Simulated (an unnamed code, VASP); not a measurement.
# TaN: VASP beside the unnamed code, part 3 of 3

Aim: how closely do two programs agree when they are given the same cell, functional and k mesh? The cell is taken from a series of runs on this material, whose earlier steps may have relaxed, scaled, displaced or heated it; both programs get it as it stands.

VASP 6.6.1 and the unnamed code.

So far: The starting structure; the unnamed code: zone-centre phonons, LDA, pair 1; VASP: zone-centre phonons, LDA, pair 1; Comparison.

### 5. VASP: zone-centre phonons, LDA, pair 2

Level of this step: LDA; plane waves and PAW (N, Ta_pv) (VASP).

Second derivatives magnify differences that forces hide, and they need a tight electronic threshold. The cell compared in this pair holds 20.87 Å³, against 20.22 Å³ for the pair before.

INCAR

```
SYSTEM = TaN
PREC = Accurate
ENCUT = 600
EDIFF = 1E-08
NELM = 120
ISMEAR = 1
SIGMA = 0.2
LREAL = .FALSE.
ALGO = Normal
GGA = PW92
NBANDS = 14
LASPH = .TRUE.
LORBIT = 11
LWAVE = .FALSE.
LCHARG = .FALSE.
ISIF = 2
IBRION = 8
GGA_COMPAT = .FALSE.
KPAR = 2
```

POSCAR

```
TaN
1.0
    0.0000000000      2.1955462078      2.1644650140
    2.1955462078      0.0000000000      2.1644650140
    2.1955462078      2.1955462078      0.0000000000
N Ta
1 1
Direct
    0.0000000000      0.0000000000      0.0000000000
    0.5000000000      0.5000000000      0.5000000000
```

KPOINTS

```
Automatic mesh
0
Gamma
16 16 16
0 0 0
```

PAW data sets: N and Ta_pv (LDA family, release 64).

Launch:

```console
> mpirun -np 2 vasp_std
```

Numbers of over 12 decimals in the logs are rounded to 6 here.

The log of the run:

```text
[banner, memory and clock lines left out]
running    2 mpi-ranks, on    1 nodes
[...]
[... a notice as in an earlier step ...]

 LDA part: xc-table for (Slater(with rela. corr.)+PW92), standard interpolation
 POSCAR, INCAR and KPOINTS ok, starting setup
[...]
entering main loop
       N       E                     dE             d eps       ncg     rms          rms(c)
DAV:   1     0.947552952530E+02    0.94755E+02   -0.97911E+03  9772   0.135E+03
DAV:   2    -0.240647010965E+02   -0.11882E+03   -0.11191E+03 11954   0.329E+02
DAV:   3    -0.271642481203E+02   -0.30995E+01   -0.30463E+01 11258   0.475E+01
DAV:   4    -0.271803484785E+02   -0.16100E-01   -0.16090E-01 11530   0.355E+00
[...]
DAV:  12    -0.241457474224E+02    0.12099E-06   -0.19234E-06 12544   0.132E-02    0.289E-03
DAV:  13    -0.241457474112E+02    0.11190E-07   -0.56656E-08 11248   0.229E-03    0.660E-04
DAV:  14    -0.241457474102E+02    0.93655E-09   -0.27483E-09  7430   0.584E-04
   1 F= -.24145747E+02 E0= -.24145289E+02  d E =-.137487E-02
[...]
RMM:  11    -0.162709574144E+00   -0.18350E-07   -0.14860E-07 37994   0.783E-05    0.636E-06
RMM:  12    -0.162709544118E+00    0.30027E-07   -0.45296E-08 33730   0.426E-05    0.103E-06
RMM:  13    -0.162709552315E+00   -0.81975E-08   -0.46893E-08 32767   0.208E-05    0.935E-07
 first order change of Fermi-energy  -0.69008E-04
 force on displaced ion       2 direction 1 :  -7.065   0.000   0.000
 Linear response progress:
  Degree of freedom:   4/  4
       N       E                     dE             d eps       ncg     rms          rms(c)
RMM:   1    -0.135328846165E+00   -0.13533E+00    0.11418E+01 10345   0.239E+01
RMM:   2    -0.163603808787E+00   -0.28275E-01   -0.27587E-02 15379   0.146E+00    0.114E-01
RMM:   3    -0.162911574463E+00    0.69223E-03   -0.19797E-03 17658   0.273E-01    0.530E-02
RMM:   4    -0.162438842950E+00    0.47273E-03   -0.17405E-04 18730   0.875E-02    0.186E-02
[...]
RMM:  15    -0.162250724727E+00   -0.28093E-07    0.61587E-08 15371   0.134E-05    0.113E-06
RMM:  16    -0.162250737365E+00   -0.12638E-07    0.47698E-08 15518   0.884E-06    0.388E-07
RMM:  17    -0.162250737569E+00   -0.20361E-09    0.19720E-08  8018   0.540E-06    0.468E-07
 first order change of Fermi-energy   0.63566E-04
 force on displaced ion       2 direction 3 :   0.000   0.000  -9.201
 Linear response finished
```

Parts of OUTCAR (step 5):

```text
  Total       -0.8615294     -0.8615294      0.2322612      0.0000000      0.0000000      0.0000000
  in kB      -66.1477283    -66.1477283     17.8328812      0.0000000      0.0000000      0.0000000
  external PRESSURE =     -38.1541918 kB  Pullay stress =       0.0000000 kB

 POSITION                                       TOTAL-FORCE (eV/Angst)
 -----------------------------------------------------------------------------------
      0.00000      0.00000      0.00000        -0.000000      0.000000      0.000000
      2.19555      2.19555      2.16447         0.000000     -0.000000      0.000000
 -----------------------------------------------------------------------------------
    total drift:                                0.000000      0.000000      0.000000

[... 1 part as in an earlier step ...]

[... 1 further part left out ...]
```

### 6. The unnamed code: zone-centre phonons, LDA, pair 2

The same cell, functional (in two slightly different forms), mesh and smearing now go to the unnamed code, which takes its cutoff from its data sets.

The cell is taken from a series of runs on this material, whose earlier steps may have relaxed, scaled, displaced or heated it; both programs get it as it stands.

input.yaml

```yaml
crystal:
  lattice:
    - [0.0, 2.1955462078, 2.164465014]
    - [2.1955462078, 0.0, 2.164465014]
    - [2.1955462078, 2.1955462078, 0.0]
  atoms:
    - { symbol: "N", position: [0.0, 0.0, 0.0] }
    - { symbol: Ta, position: [0.5, 0.5, 0.5] }
kpoints:
  mp_grid: { grid: [16, 16, 16] }
hamiltonian:
  xc: lda
  pseudopotentials: { kind: paw, paw: { folder: soft_1 }, xc_functional: pbe }
scf:
  occupations: { method: methfessel_paxton, width: 0.2 }
output:
  eigenvalues: true
phonons:
  method: dfpt
```

Launch:

```console
> dft run input.yaml --threads 4 --pin off --max-ram 10240MiB --backend cpu --events-out ev --progress --plain --runs-dir out
```

The log of the run:

```text
[...]
Crystal: 2 atoms, lattice volume = 20.867 Å³
Basis set: ecut = 420 eV, 411 PW (Γ), exchange–correlation on 48×48×48 points (8 copies of the dense FFT grid, shifted against one another)
Bands: 13, of which v1, the nominal top of the filled ones, is band 9 counted from 1 (8 counted from 0)
Symmetry: 16 space group operations
k-points: 621 of 4096 (irreducible under 8 space group operations)
[...]
k-point 2: bands = [... 5 lower, 16.2407, 16.6884, 16.7423, 19.9720, 20.0096, 20.1092, 22.9392, 23.1181, ... 4 higher]
  k-point 620: bands = [... 5 lower, 15.1495, 16.0421, 16.9624, 16.9624, 23.7872, 25.3005, 25.3005, 26.4812, ... 4 higher]
[...]
ASR residual: 2.786e-5 → 0.000e0 eV/Å²; symmetrization residual: 1.200e-6 eV/Å²
  ASR residual per site (eV/Å²): 2.65e-5 2.79e-5
  Γ frequencies (cm⁻¹): 0.00 0.00 0.00 382.83 382.83 436.39
[...]
[key lines of the parts left out:]
SCF converged after 8 iterations
Free energy (F): -10059.457714 eV
Fermi energy:    21.633424 eV
```

Wall time 28 s (4 threads of Arm Neoverse V1, shared host); peak memory 0.79 GiB.

### 7. Side by side

What differs besides the data sets and the points named for the pairs above, as far as they apply: the data sets hold 18 valence electrons in the unnamed code (on its PAW soft_1 files) and 16 in VASP. Total energies have different zeros and are not compared.

Both answers:

```
                  quantity  unnamed  VASP  difference
optical mode 1 to 2 (cm⁻¹)   382.8  384.5     -0.42 %
     optical mode 3 (cm⁻¹)   436.4  438.8     -0.54 %
```

Modes are paired by rising frequency, not by their patterns, so a pair may set unlike modes beside each other; they are those without the splitting of longitudinal modes.

### 8. Results

| Property | Result |
| --- | --- |
| r.m.s. difference of the optical zone-centre modes, each program's sorted by frequency (zone-centre phonons, LDA, pair 1) | 1.9 cm⁻¹ |
| r.m.s. difference of the optical zone-centre modes, each program's sorted by frequency (zone-centre phonons, LDA, pair 2) | 1.9 cm⁻¹ |
| difference in optical mode 3 (zone-centre phonons, LDA, pair 2) | -0.5 % |

**Reading.** The r.m.s. difference of the optical zone-centre modes, each program's sorted by frequency is 1.9 cm⁻¹ (zone-centre phonons, LDA, pair 1). The data sets hold unlike numbers of valence electrons (18 in the unnamed code and 16 in VASP), so part of the differences may come from the potentials. Among the rows given in per cent, the largest difference of the zone-centre phonons, LDA, pair 2 pair is in optical mode 3, -0.5 %. How closely two codes agree says nothing of how well the functional describes the real material.

[Lines on the potential files, build, host, timing and source positions are cut from VASP's logs without a mark.]

[Logs are printed without paths, hosts, clocks, repeated set-up lines and the standing remarks that a program may print on its own settings, such as how far it seeks lower states.]

[Hosts, paths, dates, database ids (printed as entryN), source tags and the programs' standing remarks are cut or masked in the printed files.]

[VASP runs that did not converge can be left out without a line of their own.]
